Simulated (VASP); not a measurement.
# SiC (Moissanite) (P6_3mc) in VASP: single point with HSE06+D3(BJ)

Aim: the single point of SiC (Moissanite) with HSE06+D3(BJ).

Program: VASP 6.6.1. These are calculated values, not measurements. Logs are shortened: lines on timing, memory, paths and dates and some standing lists are left out, and cuts for length are marked.

### Step 1. The cell of the first run

Symmetry: P6_3mc, No. 186, hexagonal system. Conventional cell: a = 3.056 Å, b = 3.056 Å, c = 5.015 Å, α = 90.00°, β = 90.00°, γ = 120.00°. Si (site symmetry 3m) has 4 C at 1.87 to 1.88 Å within 2.5 Å. Within 2.5 Å of C (site symmetry 3m) lie 4 Si at 1.87 to 1.88 Å.

### Step 2. Single point, HSE06+D3(BJ)

Input file POSCAR:

```
SiC
1.0
    3.0560103155      0.0000000000      0.0000000000
   -1.5280051577      2.6465825674      0.0000000000
    0.0000000000      0.0000000000      5.0153749214
Si C
2 2
Direct
    0.3333333333      0.6666666667      0.0045866261
    0.6666666667      0.3333333333      0.5045866261
    0.3333333333      0.6666666667      0.3804133739
    0.6666666667      0.3333333333      0.8804133739
```

Input file INCAR.step1:

```
PREC = Accurate
ENCUT = 520
EDIFF = 1E-5
ISMEAR = 0
SIGMA = 0.01
LREAL = False
LASPH = True
NELM = 60
ALGO = Normal
ISIF = 2
LWAVE = True
LCHARG = False
NBANDS = 16
GGA = PE
LUSENCCL = False
```

Input file INCAR.step2:

```
PREC = Accurate
ENCUT = 520
EDIFF = 1E-6
ISMEAR = 0
SIGMA = 0.01
LREAL = False
LASPH = True
NELM = 60
ALGO = Normal
ISIF = 2
LWAVE = False
LCHARG = False
GGA = PE
LHFCALC = True
HFSCREEN = 0.2079
PRECFOCK = Normal
IVDW = 12
VDW_S6 = 1.0
VDW_S8 = 2.31
VDW_A1 = 0.383
VDW_A2 = 5.685
NBANDS = 16
ISTART = 1
LUSENCCL = False
```

Input file KPOINTS:

```
regular mesh
0
Gamma
  6 6 3
```

Potentials or basis: VASP PAW PBE potentials, release 64 (Si, C).

Launch:

```bash
$ cat potpaw_PBE.64/Si/POTCAR potpaw_PBE.64/C/POTCAR > POTCAR
$ cp INCAR.step1 INCAR
$ mpirun -np 1 vasp_std > vasp.out
$ cp INCAR.step2 INCAR
$ mpirun -np 1 vasp_std > vasp.out
```

OUTCAR:

```text
PREC = Accurate
   ENCUT = 520
   EDIFF = 1E-6
   ISMEAR = 0
   LREAL = False
   LASPH = True
   NELM = 60
   ISIF = 2
   GGA = PE
   LHFCALC = True
   HFSCREEN = 0.2079
   PRECFOCK = Normal
   IVDW = 12
   ISTART = 1
 IVDW          = 12

 ion  position               nearest neighbor table
   1  0.333  0.667  0.005-   4 1.87   4 1.87   4 1.87   3 1.88   2 3.07   2 3.07   2 3.07   2 3.07
                             2 3.07   2 3.07
   2  0.667  0.333  0.505-   3 1.87   3 1.87   3 1.87   4 1.88   1 3.07   1 3.07   1 3.07   1 3.07
                             1 3.07   1 3.07
   3  0.333  0.667  0.380-   2 1.87   2 1.87   2 1.87   1 1.88
   4  0.667  0.333  0.880-   1 1.87   1 1.87   1 1.87   2 1.88

  LATTYP: Found a hexagonal cell.
 ALAT       =     3.0560103155
 C/A-ratio  =     1.6411511754

  Lattice vectors:

 A1 = (   3.0560103155,   0.0000000000,   0.0000000000)
 A2 = (  -1.5280051577,   2.6465825674,   0.0000000000)
 A3 = (   0.0000000000,   0.0000000000,   5.0153749214)

Analysis of symmetry for initial positions (statically):
=====================================================================
 Subroutine PRICEL returns:
 Original cell was already a primitive cell.

 Routine SETGRP: Setting up the symmetry group for a
 hexagonal supercell.

 Subroutine GETGRP returns: Found 12 space group operations
 (whereof  6 operations were pure point group operations)
 out of a pool of 24 trial point group operations.

The static configuration has the point symmetry C_3v.
 The point group associated with its full space group is C_6v.

Analysis of symmetry for dynamics (positions and initial velocities):
=====================================================================
 Subroutine PRICEL returns:
 Original cell was already a primitive cell.

 Routine SETGRP: Setting up the symmetry group for a
 hexagonal supercell.

 Subroutine GETGRP returns: Found 12 space group operations
 (whereof  6 operations were pure point group operations)
 out of a pool of 24 trial point group operations.

The dynamic configuration has the point symmetry C_3v.
 The point group associated with its full space group is C_6v.

 Subroutine INISYM returns: Found 12 space group operations
 (whereof  6 operations are pure point group operations),
 and found     1 'primitive' translations

----------------------------------------------------------------------------------------

                                     Primitive cell

  volume of cell :      40.5643

  direct lattice vectors                    reciprocal lattice vectors
     3.056010316  0.000000000  0.000000000     0.327224026  0.188922880 -0.000000000
    -1.528005158  2.646582567  0.000000000     0.000000000  0.377845759  0.000000000
     0.000000000  0.000000000  5.015374921     0.000000000 -0.000000000  0.199386888

  length of vectors
     3.056010316  3.056010315  5.015374921     0.377845759  0.377845759  0.199386888

  position of ions in fractional coordinates (direct lattice)
     0.333333333  0.666666667  0.004586626
     0.666666667  0.333333333  0.504586626
     0.333333333  0.666666667  0.380413374
     0.666666667  0.333333333  0.880413374

  ion indices of the primitive-cell ions
   primitive index   ion index
                 1           1
                 2           2
                 3           3
                 4           4

----------------------------------------------------------------------------------------

 KPOINTS: regular mesh

Automatic generation of k-mesh.
 Grid dimensions read from file:
 generate k-points for:    6    6    3

 Generating k-lattice:

  Cartesian coordinates                     Fractional coordinates (reciprocal lattice)
     0.054537338  0.031487147 -0.000000000     0.166666667 -0.000000000  0.000000000
     0.000000000  0.062974293  0.000000000     0.000000000  0.166666667  0.000000000
     0.000000000 -0.000000000  0.066462296     0.000000000  0.000000000  0.333333333

  Length of vectors
     0.062974293  0.062974293  0.066462296

  Shift w.r.t. Gamma in fractional coordinates (k-lattice)
     0.000000000  0.000000000  0.000000000

 Subroutine IBZKPT returns following result:
 ===========================================

 Found     14 irreducible k-points:

 Following reciprocal coordinates:
            Coordinates               Weight
  0.000000  0.000000  0.000000      1.000000
  0.166667  0.000000  0.000000      6.000000
  0.333333  0.000000  0.000000      6.000000
  0.500000  0.000000  0.000000      3.000000
  0.166667  0.166667  0.000000      6.000000
  0.333333  0.166667  0.000000     12.000000
  0.333333  0.333333  0.000000      2.000000
  0.000000  0.000000  0.333333      2.000000
  0.166667  0.000000  0.333333     12.000000
  0.333333  0.000000  0.333333     12.000000
  0.500000  0.000000  0.333333      6.000000
  0.166667  0.166667  0.333333     12.000000
  0.333333  0.166667  0.333333     24.000000
  0.333333  0.333333  0.333333      4.000000
   k-points           NKPTS =     14   k-points in BZ     NKDIM =    108   number of bands    NBANDS=     16
   number of dos      NEDOS =    301   number of ions     NIONS =      4
   total plane-waves  NPLWV =  23040
   dimension x,y,z NGX =    24 NGY =   24 NGZ =   40
   dimension x,y,z NGXF=    48 NGYF=   48 NGZF=   80
   ions per type =               2   2
   NGX,Y,Z   is equivalent  to a cutoff of  13.06, 13.06, 13.26 a.u.
   NGXF,Y,Z  is equivalent  to a cutoff of  26.11, 26.11, 26.52 a.u.
 SYSTEM =  unknown system
   PREC   = accura    normal or accurate (medium, high low for compatibility)
   ISTART =      1    job   : 0-new  1-cont  2-samecut
   ICHARG =      0    charge: 1-file 2-atom 10-const
   ISPIN  =      1    spin polarized calculation?
   LNONCOLLINEAR =      F non collinear calculations
   LSORBIT =      F    spin-orbit coupling
   LASPH  =      T    aspherical Exc in radial PAW
   ENCUT  =  520.0 eV  38.22 Ry    6.18 a.u.   5.68  5.68  9.33*2*pi/ulx,y,z
   NELM   =     60;   NELMIN=  2; NELMDL=  0     # of ELM steps
   EDIFF  = 0.1E-05   stopping-criterion for ELM
   LREAL  =      F    real-space projection
   EDIFFG = 0.1E-04   stopping-criterion for IOM
   NSW    =      0    number of steps for IOM
   IBRION =     -1    ionic relax: 0-MD 1-quasi-New 2-CG
   NFREE  =      0    steps in history (QN), initial steepest desc. (CG)
   ISIF   =      2    stress and relaxation
   ISYM   =      3    0-nonsym 1-usesym 2-fastsym
   POTIM  = 0.5000    time-step for ionic-motion
   TEBEG  =    0.0;   TEEND  =   0.0 temperature during run
   PSTRESS=    0.0 pullay stress
   NELECT =      16.0000    total number of electrons
   NUPDOWN=      -1.0000    fix difference up-down
   EMIN   =  10.00;   EMAX   =-10.00  energy-range for DOS
   EFERMI =   0.00;   METHOD = LEGACY
   ISMEAR =     0;   SIGMA  =   0.01  broadening in eV -4-tet -1-fermi 0-gaus
   EFERMI_NEDOS =   21; number of points for ismear=-14 and -15
   IALGO  =     38    algorithm
   IMIX   =      1    mixing-type and parameters
     AMIX     =   0.40;   BMIX     =  1.00
     AMIX_MAG =   1.60;   BMIX_MAG =  1.00
  volume/ion in A,a.u.               =      10.14        68.44
  Fermi-wavevector in a.u.,A,eV,Ry     =   1.200605  2.268815 19.612161  1.441453
  Thomas-Fermi vector in A             =   2.336437
   LORBIT       =      0    0 simple, 1 ext, 2 COOP (PROOUT), +10 PAW based schemes
   GGA     = PE    functional components
   LHFCALC =     T    Hartree Fock is set to
   PRECFOCK=normal    Normal, Fast or Accurate (Low or Medium for compatibility)
   ENCUT4O =  -1.0   cutoff for four orbital integrals eV
   NKREDX  =     1    reduce k-point grid by
   NKREDY  =     1    reduce k-point grid by
   NKREDZ  =     1    reduce k-point grid by
   AEXX    =    0.2500 exact exchange contribution
   HFSCREEN=    0.2079 screening length (either q_TF or 0.3 A-1)
   HFSCREENC=   0.2079 screening length for correlation (either q_TF or 0.3 A-1)
   ENCUTFOCK=  -1.0 apply spherical cutoff to Coloumb kernel
   IVDW    =    12    specifies the selected vdW correction
   LEPSILON=     F    determine dielectric tensor
   LRPA    =     F    only Hartree local field effects (RPA)
 non-spin polarized calculation
 Gauss-broadening in eV      SIGMA  =   0.01
  energy-cutoff  :      520.00
  volume of cell :       40.56
 maximum number of plane-waves:      1099
 NGX is ok and might be reduce to    24
  NGX = 18; NGY = 18; NGZ = 30

 number of electron      15.9999998 magnetization

 Free energy of the ion-electron system (eV)
  ---------------------------------------------------
  ext. energy  EPLUGINS =         0.00000000
  ---------------------------------------------------
  free energy    TOTEN  =       -34.82076521 eV

  energy without entropy =      -34.82076521  energy(sigma->0) =      -34.82076521

 E-fermi :   7.9736     XC(G=0):  -9.4156

 val. band max:        7.8848891192   @ k =   0.0000   0.0000   0.0000
 cond. band min:      11.0185718077   @ k =   0.3333   0.3333   0.0000
 fundamental gap:      3.1336826886
 Fermi energy:         7.9735762910

 k-point     1 :       0.0000    0.0000    0.0000
  band No.  band energies     occupation
      1      -9.4543      2.00000
      2      -5.5289      2.00000
      3      -1.7706      2.00000
      4       6.4130      2.00000
      5       6.4130      2.00000
      6       7.7665      2.00000
[... 8 lines left out ...]
     15      18.3885      0.00000
     16      21.0532      0.00000

 k-point     2 :       0.1667    0.0000    0.0000
  band No.  band energies     occupation
      1      -8.9258      2.00000
      2      -5.0861      2.00000
      3      -1.2769      2.00000
      4       4.0440      2.00000
      5       5.6536      2.00000
      6       6.1613      2.00000
[... 8 lines left out ...]
     15      18.9218      0.00000
     16      19.3466      0.00000
[... 197 lines left out ...]
      5       2.7524      2.00000
      6       4.0145      2.00000
[... 8 lines left out ...]
     15      21.2782      0.00000
     16      21.8033      0.00000

 k-point    14 :       0.3333    0.3333    0.3333
  band No.  band energies     occupation
      1      -4.2776      2.00000
      2      -4.2776      2.00000
      3      -0.3469      2.00000
      4      -0.3469      2.00000
      5       0.9744      2.00000
      6       2.4696      2.00000
[... 8 lines left out ...]
     15      21.2467      0.00000
     16      21.6471      0.00000

------------------------ aborting loop because EDIFF is reached ----------------------------------------

 Edisp (eV)   -1.32907

 E8    (eV) :    -0.7794

  FORCE on cell =-STRESS in cart. coord.  units (eV):
  Direction    XX          YY          ZZ          XY          YZ          ZX
  --------------------------------------------------------------------------------------
  -------------------------------------------------------------------------------------
  Total      -0.56249    -0.56249    -0.64560    -0.00000     0.00000    -0.00000
  in kB     -22.21674   -22.21674   -25.49954    -0.00000     0.00000    -0.00000
  external pressure =      -23.31 kB  Pullay stress =        0.00 kB

 VOLUME and BASIS-vectors are now :
 -----------------------------------------------------------------------------
  energy-cutoff  :      520.00
  volume of cell :       40.56
      direct lattice vectors                 reciprocal lattice vectors
     3.056010316  0.000000000  0.000000000     0.327224026  0.188922880 -0.000000000
    -1.528005158  2.646582567  0.000000000     0.000000000  0.377845759  0.000000000
     0.000000000  0.000000000  5.015374921     0.000000000 -0.000000000  0.199386888

 POSITION                                       TOTAL-FORCE (eV/Angst)
 -----------------------------------------------------------------------------------
     -0.00000      1.76439      0.02300        -0.000000      0.000000     -0.015358
      1.52801      0.88219      2.53069         0.000000     -0.000000     -0.015358
     -0.00000      1.76439      1.90792        -0.000000      0.000000      0.015358
      1.52801      0.88219      4.41560         0.000000     -0.000000      0.015358
 -----------------------------------------------------------------------------------
    total drift:                                0.000000     -0.000000     -0.000114

  FREE ENERGIE OF THE ION-ELECTRON SYSTEM (eV)
  ---------------------------------------------------
  free  energy   TOTEN  =       -36.1498307344 eV

  energy  without entropy=      -36.1498307344  energy(sigma->0) =      -36.14983073
```

Run time: 12 min. Hardware: 1 × NVIDIA H100 80GB with 1 thread of Intel Xeon Platinum 8481C at 2.70GHz (Sapphire Rapids), shared host; peak memory 1.1 GiB.

Results:

| Item | Value |
| --- | --- |
| Free energy | -36.1498 eV |
| Pressure | -2.3 GPa |
| Largest force | 0.015 eV/Å |
| Band gap on the k mesh | 3.13 eV, indirect (least direct gap 5.11 eV) |
| Dispersion energy per atom | -0.332 eV |

Forces on the atoms (eV/Å):
```
Si   0.000  0.000 -0.015
Si   0.000  0.000 -0.015
C    0.000  0.000  0.015
C    0.000  0.000  0.015
```

Levels at points of the mesh, in eV from the valence-band top:
| k point | band 6 | band 7 | band 8 | band 9 | band 10 | band 11 |
| --- | --- | --- | --- | --- | --- | --- |
| (0.00, 0.00, 0.00) | -0.12 | 0.00 | 0.00 | 6.14 | 7.70 | 8.01 |
| (0.50, 0.00, 0.00) | -3.70 | -3.58 | -1.33 | 3.78 | 5.28 | 8.27 |

Caveat: the PAW data sets were made with another functional, which shifts forces and pressure a little.
